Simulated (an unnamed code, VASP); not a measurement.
# Cross-check of P4S3 (Pnma) between VASP and the unnamed code, part 2 of 3

One calculation is typed for both programs; each brings its own data sets. How far apart do they land? Of the first pair: The structure shown is the start of the unnamed-code relaxation below; VASP solves that cell, so the two are compared at the walk's first step.

VASP 6.6.1 and the unnamed code.

So far: Starting point; the unnamed code: relaxation, PBE.

## Step 3: VASP: single point, PBE, start cell, pair 1

Level of this step: PBE; plane waves and PAW (P, S) (VASP).

The same cell, functional, mesh and smearing now go to VASP, with its own data sets.

Lines of VASP's logs that name or quote its potential files are left out.

Contents of INCAR:

```
SYSTEM = P4S3
PREC = Accurate
ENCUT = 400
EDIFF = 1E-06
NELM = 120
ISMEAR = -1
SIGMA = 0.01
LREAL = .FALSE.
ALGO = Normal
GGA = PE
NBANDS = 96
LORBIT = 11
LWAVE = .FALSE.
LCHARG = .FALSE.
ISIF = 2
LASPH = .TRUE.
GGA_COMPAT = .FALSE.
EFERMI = MIDGAP
KPAR = 4
```

Contents of POSCAR:

```
P4S3
1.0
   11.1108180000      0.0000000000      0.0000000000
    0.0000000000      9.9330260000      0.0000000000
    0.0000000000      0.0000000000      6.8275690000
P S
16 12
Direct
    0.9224082331      0.8627799827      0.7567816598
    0.5775917669      0.1372200173      0.2567815865
    0.0775917669      0.3627799827      0.2432184867
    0.4224082331      0.6372200173      0.7432184135
    0.6913003165      0.2499999497      0.8450833672
    0.8086997735      0.7499999497      0.3450834404
    0.3086996835      0.7499999497      0.1549166328
    0.1913003165      0.2499999497      0.6549167061
    0.4372498046      0.2499999497      0.0897555191
    0.0627501954      0.7499999497      0.5897555924
    0.5627501954      0.7499999497      0.9102444809
    0.9372498046      0.2499999497      0.4102444076
    0.0775917669      0.1372200173      0.2432184867
    0.4224082331      0.8627799827      0.7432184135
    0.5775917669      0.3627799827      0.2567815865
    0.9224082331      0.6372200173      0.7567816598
    0.2941107486      0.9116503873      0.9564055669
    0.2058892514      0.4116503873      0.4564054937
    0.7058893414      0.0883496127      0.0435944331
    0.7941107486      0.9116503873      0.5435945063
    0.2058892514      0.0883496127      0.4564054937
    0.2941107486      0.5883496127      0.9564055669
    0.7941107486      0.5883496127      0.5435945063
    0.7058893414      0.4116503873      0.0435944331
    0.0039041230      0.2499999497      0.6972007167
    0.4960958770      0.7499999497      0.1972006435
    0.9960958770      0.7499999497      0.3027994298
    0.5039042130      0.2499999497      0.8027993565
```

Contents of KPOINTS:

```
Automatic mesh
0
Gamma
3 3 4
0 0 0
```

PAW data sets: P and S (PBE family, release 64).

Launch:

```
mpirun -np 4 vasp_std
```

Numbers of over 12 decimals in the logs are rounded to 6 here.

Output:

```text
[banner, memory and clock lines left out]
running    4 mpi-ranks, on    1 nodes
 distrk:  each k-point on    1 cores,    4 groups
 distr:  one band on    1 cores,    1 groups

 POSCAR found type information on POSCAR P S
 POSCAR found :  2 types and      28 ions
|                                                                             |
|               ----> ADVICE to this user running VASP <----                  |
|                                                                             |
|     You have a (more or less) 'large supercell' and for larger cells it     |
|     might be more efficient to use real-space projection operators.         |
|     Therefore, try LREAL= Auto in the INCAR file.                           |
|     Mind: For very accurate calculation, you might also keep the            |
|     reciprocal projection scheme (i.e. LREAL=.FALSE.).                      |
|                                                                             |

 LDA part: xc-table for (Slater+PW92), standard interpolation
 POSCAR, INCAR and KPOINTS ok, starting setup
 FFT: planning ... GRIDC
 FFT: planning ... GRID_SOFT
 FFT: planning ... GRID
 WAVECAR not read
 entering main loop
       N       E                     dE             d eps       ncg     rms          rms(c)
DAV:   1     0.762275453551E+03    0.76228E+03   -0.53634E+04  2304   0.108E+03
DAV:   2    -0.640963785155E+02   -0.82637E+03   -0.80045E+03  2872   0.215E+02
DAV:   3    -0.139094816423E+03   -0.74998E+02   -0.74330E+02  2688   0.701E+01
DAV:   4    -0.141915511749E+03   -0.28207E+01   -0.28084E+01  3336   0.140E+01
DAV:   5    -0.141962159409E+03   -0.46648E-01   -0.46594E-01  2880   0.203E+00    0.416E+01
DAV:   6    -0.140245536065E+03    0.17166E+01   -0.30771E+00  2760   0.418E+00    0.235E+01
DAV:   7    -0.139979192361E+03    0.26634E+00   -0.26887E+00  2856   0.372E+00    0.394E+00
DAV:   8    -0.139947018045E+03    0.32174E-01   -0.38862E-01  2744   0.170E+00    0.147E+00
DAV:   9    -0.139947432889E+03   -0.41484E-03   -0.31262E-02  2872   0.469E-01    0.828E-01
DAV:  10    -0.139947703723E+03   -0.27083E-03   -0.86865E-03  2792   0.232E-01    0.202E-01
DAV:  11    -0.139948108505E+03   -0.40478E-03   -0.14438E-03  2856   0.103E-01    0.163E-01
DAV:  12    -0.139948120865E+03   -0.12359E-04   -0.71064E-05  3128   0.199E-02    0.788E-02
DAV:  13    -0.139948194411E+03   -0.73546E-04   -0.98867E-05  2720   0.273E-02    0.467E-02
DAV:  14    -0.139948211890E+03   -0.17479E-04   -0.30463E-05  2728   0.166E-02    0.252E-02
DAV:  15    -0.139948213262E+03   -0.13723E-05   -0.52347E-06  2744   0.563E-03    0.841E-03
DAV:  16    -0.139948214026E+03   -0.76413E-06   -0.18327E-06  1896   0.416E-03
   1 F= -.13994821E+03 E0= -.13994821E+03  d E =0.000000E+00
```

From OUTCAR (step 3):

```text
ion  position               nearest neighbor table
   1  0.922  0.863  0.757-  20 2.09  10 2.23  16 2.24
   2  0.578  0.137  0.257-  19 2.09   9 2.23  15 2.24
   3  0.078  0.363  0.243-  18 2.09  12 2.23  13 2.24
   4  0.422  0.637  0.743-  22 2.09  11 2.23  14 2.24
   5  0.691  0.250  0.845-  28 2.10  19 2.11  24 2.11
   6  0.809  0.750  0.345-  27 2.10  23 2.11  20 2.11
   7  0.309  0.750  0.155-  26 2.10  22 2.11  17 2.11
   8  0.191  0.250  0.655-  25 2.10  21 2.11  18 2.11
   9  0.437  0.250  0.090-  28 2.09   2 2.23  15 2.23
  10  0.063  0.750  0.590-  27 2.09  16 2.23   1 2.23
  11  0.563  0.750  0.910-  26 2.09   4 2.23  14 2.23
  12  0.937  0.250  0.410-  25 2.09  13 2.23   3 2.23
  13  0.078  0.137  0.243-  21 2.09  12 2.23   3 2.24
  14  0.422  0.863  0.743-  17 2.09  11 2.23   4 2.24
  15  0.578  0.363  0.257-  24 2.09   9 2.23   2 2.24
  16  0.922  0.637  0.757-  23 2.09  10 2.23   1 2.24
  17  0.294  0.912  0.956-  14 2.09   7 2.11
  18  0.206  0.412  0.456-   3 2.09   8 2.11
  19  0.706  0.088  0.044-   2 2.09   5 2.11
  20  0.794  0.912  0.544-   1 2.09   6 2.11
  21  0.206  0.088  0.456-  13 2.09   8 2.11
  22  0.294  0.588  0.956-   4 2.09   7 2.11
  23  0.794  0.588  0.544-  16 2.09   6 2.11
  24  0.706  0.412  0.044-  15 2.09   5 2.11
  25  0.004  0.250  0.697-  12 2.09   8 2.10
  26  0.496  0.750  0.197-  11 2.09   7 2.10
  27  0.996  0.750  0.303-  10 2.09   6 2.10
  28  0.504  0.250  0.803-   9 2.09   5 2.10

  LATTYP: Found a simple orthorhombic cell.
 ALAT       =     6.8275690000
 B/A-ratio  =     1.4548408079
 C/A-ratio  =     1.6273461315

 Subroutine GETGRP returns: Found  8 space group operations
 (whereof  2 operations were pure point group operations)

The static configuration has the point symmetry S_2 .
 The point group associated with its full space group is D_2h.

 Found     12 irreducible k-points:

   k-points           NKPTS =     12   k-points in BZ     NKDIM =     12   number of bands    NBANDS=     96

   dimension x,y,z NGX =    72 NGY =   70 NGZ =   48
   dimension x,y,z NGXF=   144 NGYF=  140 NGZF=   96

   ENCUT  =  400.0 eV  29.40 Ry    5.42 a.u.  18.12 16.20 11.13*2*pi/ulx,y,z

   NELECT =     152.0000    total number of electrons

 k-points in reciprocal lattice and weights: Automatic mesh
   0.00000000  0.00000000  0.00000000       0.028
   0.33333333  0.00000000  0.00000000       0.056
   0.00000000  0.33333333  0.00000000       0.056
   0.33333333  0.33333333  0.00000000       0.111
   0.00000000  0.00000000  0.25000000       0.056
   0.33333333  0.00000000  0.25000000       0.111
   0.00000000  0.33333333  0.25000000       0.111
   0.33333333  0.33333333  0.25000000       0.222
   0.00000000  0.00000000  0.50000000       0.028
   0.33333333  0.00000000  0.50000000       0.056
   0.00000000  0.33333333  0.50000000       0.056
   0.33333333  0.33333333  0.50000000       0.111

 average (electrostatic) potential at core
       1 -86.3600       2 -86.3599       3 -86.3599       4 -86.3599       5 -87.0514
       6 -87.0514       7 -87.0515       8 -87.0514       9 -86.3687      10 -86.3687
      11 -86.3687      12 -86.3687      13 -86.3600      14 -86.3599      15 -86.3599
      16 -86.3600      17 -89.5664      18 -89.5663      19 -89.5664      20 -89.5664
      21 -89.5663      22 -89.5664      23 -89.5664      24 -89.5663      25 -89.5734
      26 -89.5734      27 -89.5734      28 -89.5734

 E-fermi :   2.7516

 k-point     1 :       0.0000    0.0000    0.0000
  band No.  band energies     occupation
    ...
     72       1.2294      2.00000
     73       1.2301      2.00000
     74       1.2595      2.00000
     75       1.2634      2.00000
     76       1.2839      2.00000
     77       4.1961      0.00000
     78       4.4653      0.00000
     79       4.4938      0.00000
     80       4.5331      0.00000
     81       4.8818      0.00000
    ...

 k-point     2 :       0.3333    0.0000    0.0000
  band No.  band energies     occupation
    ...
     72       1.1749      2.00000
     73       1.1751      2.00000
     74       1.2173      2.00000
     75       1.2786      2.00000
     76       1.2841      2.00000
     77       4.2486      0.00000
     78       4.4114      0.00000
     79       4.4749      0.00000
     80       4.5047      0.00000
     81       5.0894      0.00000
    ...

 k-point     3 :       0.0000    0.3333    0.0000
  band No.  band energies     occupation
    ...
     72       1.2064      2.00000
     73       1.3145      2.00000
     74       1.3266      2.00000
     75       1.3280      2.00000
     76       1.3795      2.00000
     77       4.2788      0.00000
     78       4.4171      0.00000
     79       4.5045      0.00000
     80       4.5486      0.00000
     81       5.0454      0.00000
    ...

  Total        7.4353009      6.8355072      7.4555829      0.0000000      0.0000000      0.0000000
  in kB       15.8094015     14.5340826     15.8525262      0.0000000      0.0000000      0.0000000
  external PRESSURE =      15.3986701 kB  Pullay stress =       0.0000000 kB

  energy-cutoff  :      400.00
  volume of cell :      753.52
      direct lattice vectors                 reciprocal lattice vectors
    11.110818000  0.000000000  0.000000000     0.090002374  0.000000000  0.000000000
     0.000000000  9.933026000  0.000000000     0.000000000  0.100674256  0.000000000
     0.000000000  0.000000000  6.827569000     0.000000000  0.000000000  0.146465016

 POSITION                                       TOTAL-FORCE (eV/Angst)
 -----------------------------------------------------------------------------------
     10.24871      8.57002      5.16698         0.007554      0.192007      0.194752
      6.41752      1.36301      1.75319        -0.007554     -0.192007      0.194752
      0.86211      3.60350      1.66059        -0.007554      0.192007     -0.194752
      4.69330      6.32952      5.07438         0.007554     -0.192007     -0.194752
      7.68091      2.48326      5.76987         0.170503      0.000000     -0.204338
      8.98532      7.44977      2.35608        -0.170503      0.000000     -0.204338
      3.42991      7.44977      1.05770        -0.170503      0.000000      0.204338
      2.12550      2.48326      4.47149         0.170503      0.000000      0.204338
      4.85820      2.48326      0.61281        -0.293309      0.000000      0.006799
      0.69721      7.44977      4.02660         0.293309      0.000000      0.006799
      6.25262      7.44977      6.21476         0.293309      0.000000     -0.006799
     10.41361      2.48326      2.80097        -0.293309      0.000000     -0.006799
      0.86211      1.36301      1.66059        -0.007554     -0.192007     -0.194752
      4.69330      8.57002      5.07438         0.007554      0.192007     -0.194752
      6.41752      3.60350      1.75319        -0.007554      0.192007      0.194752
     10.24871      6.32952      5.16698         0.007554     -0.192007      0.194752
      3.26781      9.05545      6.52992        -0.117734      0.154112      0.005950
      2.28760      4.08893      3.11614         0.117734      0.154112      0.005950
      7.84301      0.87758      0.29764         0.117734     -0.154112     -0.005950
      8.82322      9.05545      3.71143        -0.117734      0.154112     -0.005950
      2.28760      0.87758      3.11614         0.117734     -0.154112      0.005950
      3.26781      5.84409      6.52992        -0.117734     -0.154112      0.005950
      8.82322      5.84409      3.71143        -0.117734     -0.154112     -0.005950
      7.84301      4.08893      0.29764         0.117734      0.154112     -0.005950
      0.04338      2.48326      4.76019        -0.121681      0.000000      0.173446
      5.51203      7.44977      1.34640         0.121681      0.000000      0.173446
     11.06744      7.44977      2.06738         0.121681      0.000000     -0.173446
      5.59879      2.48326      5.48117        -0.121681      0.000000     -0.173446
 -----------------------------------------------------------------------------------
    total drift:                                0.005588      0.002244     -0.006592

  FREE ENERGIE OF THE ION-ELECTRON SYSTEM (eV)
  ---------------------------------------------------
  free  energy   TOTEN  =      -139.9482140259 eV

  energy  without entropy=     -139.9482140259  energy(sigma->0) =     -139.94821403

 total charge
# of ion       s       p       d       tot
------------------------------------------
    1        1.096   1.363   0.000   2.458
    2        1.096   1.363   0.000   2.458
    3        1.096   1.363   0.000   2.458
    4        1.096   1.363   0.000   2.458
    5        1.077   1.341   0.000   2.418
    6        1.077   1.341   0.000   2.418
    7        1.077   1.341   0.000   2.418
    8        1.077   1.341   0.000   2.418
    9        1.099   1.356   0.000   2.456
   10        1.099   1.356   0.000   2.456
   11        1.099   1.356   0.000   2.456
   12        1.099   1.356   0.000   2.456
   13        1.096   1.363   0.000   2.458
   14        1.096   1.363   0.000   2.458
   15        1.096   1.363   0.000   2.458
   16        1.096   1.363   0.000   2.458
   17        1.364   2.345   0.000   3.709
   18        1.364   2.345   0.000   3.709
   19        1.364   2.345   0.000   3.709
   20        1.364   2.345   0.000   3.709
   21        1.364   2.345   0.000   3.709
   22        1.364   2.345   0.000   3.709
   23        1.364   2.345   0.000   3.709
   24        1.364   2.345   0.000   3.709
   25        1.363   2.347   0.000   3.710
   26        1.363   2.347   0.000   3.710
   27        1.363   2.347   0.000   3.710
   28        1.363   2.347   0.000   3.710
--------------------------------------------------
tot         33.832  49.839   0.000  83.671

[... 3 further parts left out ...]
```

The run ends at a pressure of 1.54 GPa, with forces up to 0.29 eV/Å.

## Step 4: Differences

Known differences besides the potentials themselves: the cutoff is 420 eV in the unnamed code and 400 eV in VASP. Total energies have different zeros and are not compared.

Forces on 7 of the 28 atoms, those with the largest forces and the largest differences (eV/Å; atoms numbered as in POSCAR):

```csv
atom,"unnamed code x, y, z","VASP x, y, z"
P6,"-0.232, 0.000, -0.287","-0.171, 0.000, -0.204"
P7,"-0.232, 0.000, 0.287","-0.171, 0.000, 0.204"
P8,"0.232, 0.000, 0.287","0.171, 0.000, 0.204"
P9,"-0.380, 0.000, 0.036","-0.293, 0.000, 0.007"
P10,"0.380, 0.000, 0.036","0.293, 0.000, 0.007"
P11,"0.380, 0.000, -0.036","0.293, 0.000, -0.007"
P12,"-0.380, 0.000, -0.036","-0.293, 0.000, -0.007"
```

The forces differ by 53 meV/Å r.m.s., which is 37.4 % of the r.m.s. force of 0.143 eV/Å (both taken over all components).

## Step 5: unnamed code: relaxation, PBE

This run makes the geometry at which the two programs are then compared. The cell compared in this pair holds 970.34 Å³, against 753.52 Å³ for the pair before.

The structure compared here is the end of the unnamed-code relaxation.

This is the run of step 2 again, met here at its other cell.

[end of part 2 of 3]

[Lines on the potential files, build, host, timing and source positions are cut from VASP's logs without a mark.]

[Logs are printed without paths, hosts, clocks, repeated set-up lines and the standing remarks that a program may print on its own settings, such as how far it seeks lower states.]

[Hosts, paths, dates, database ids (printed as entryN), source tags and the programs' standing remarks are cut or masked in the printed files.]

[VASP runs that did not converge can be left out without a line of their own.]
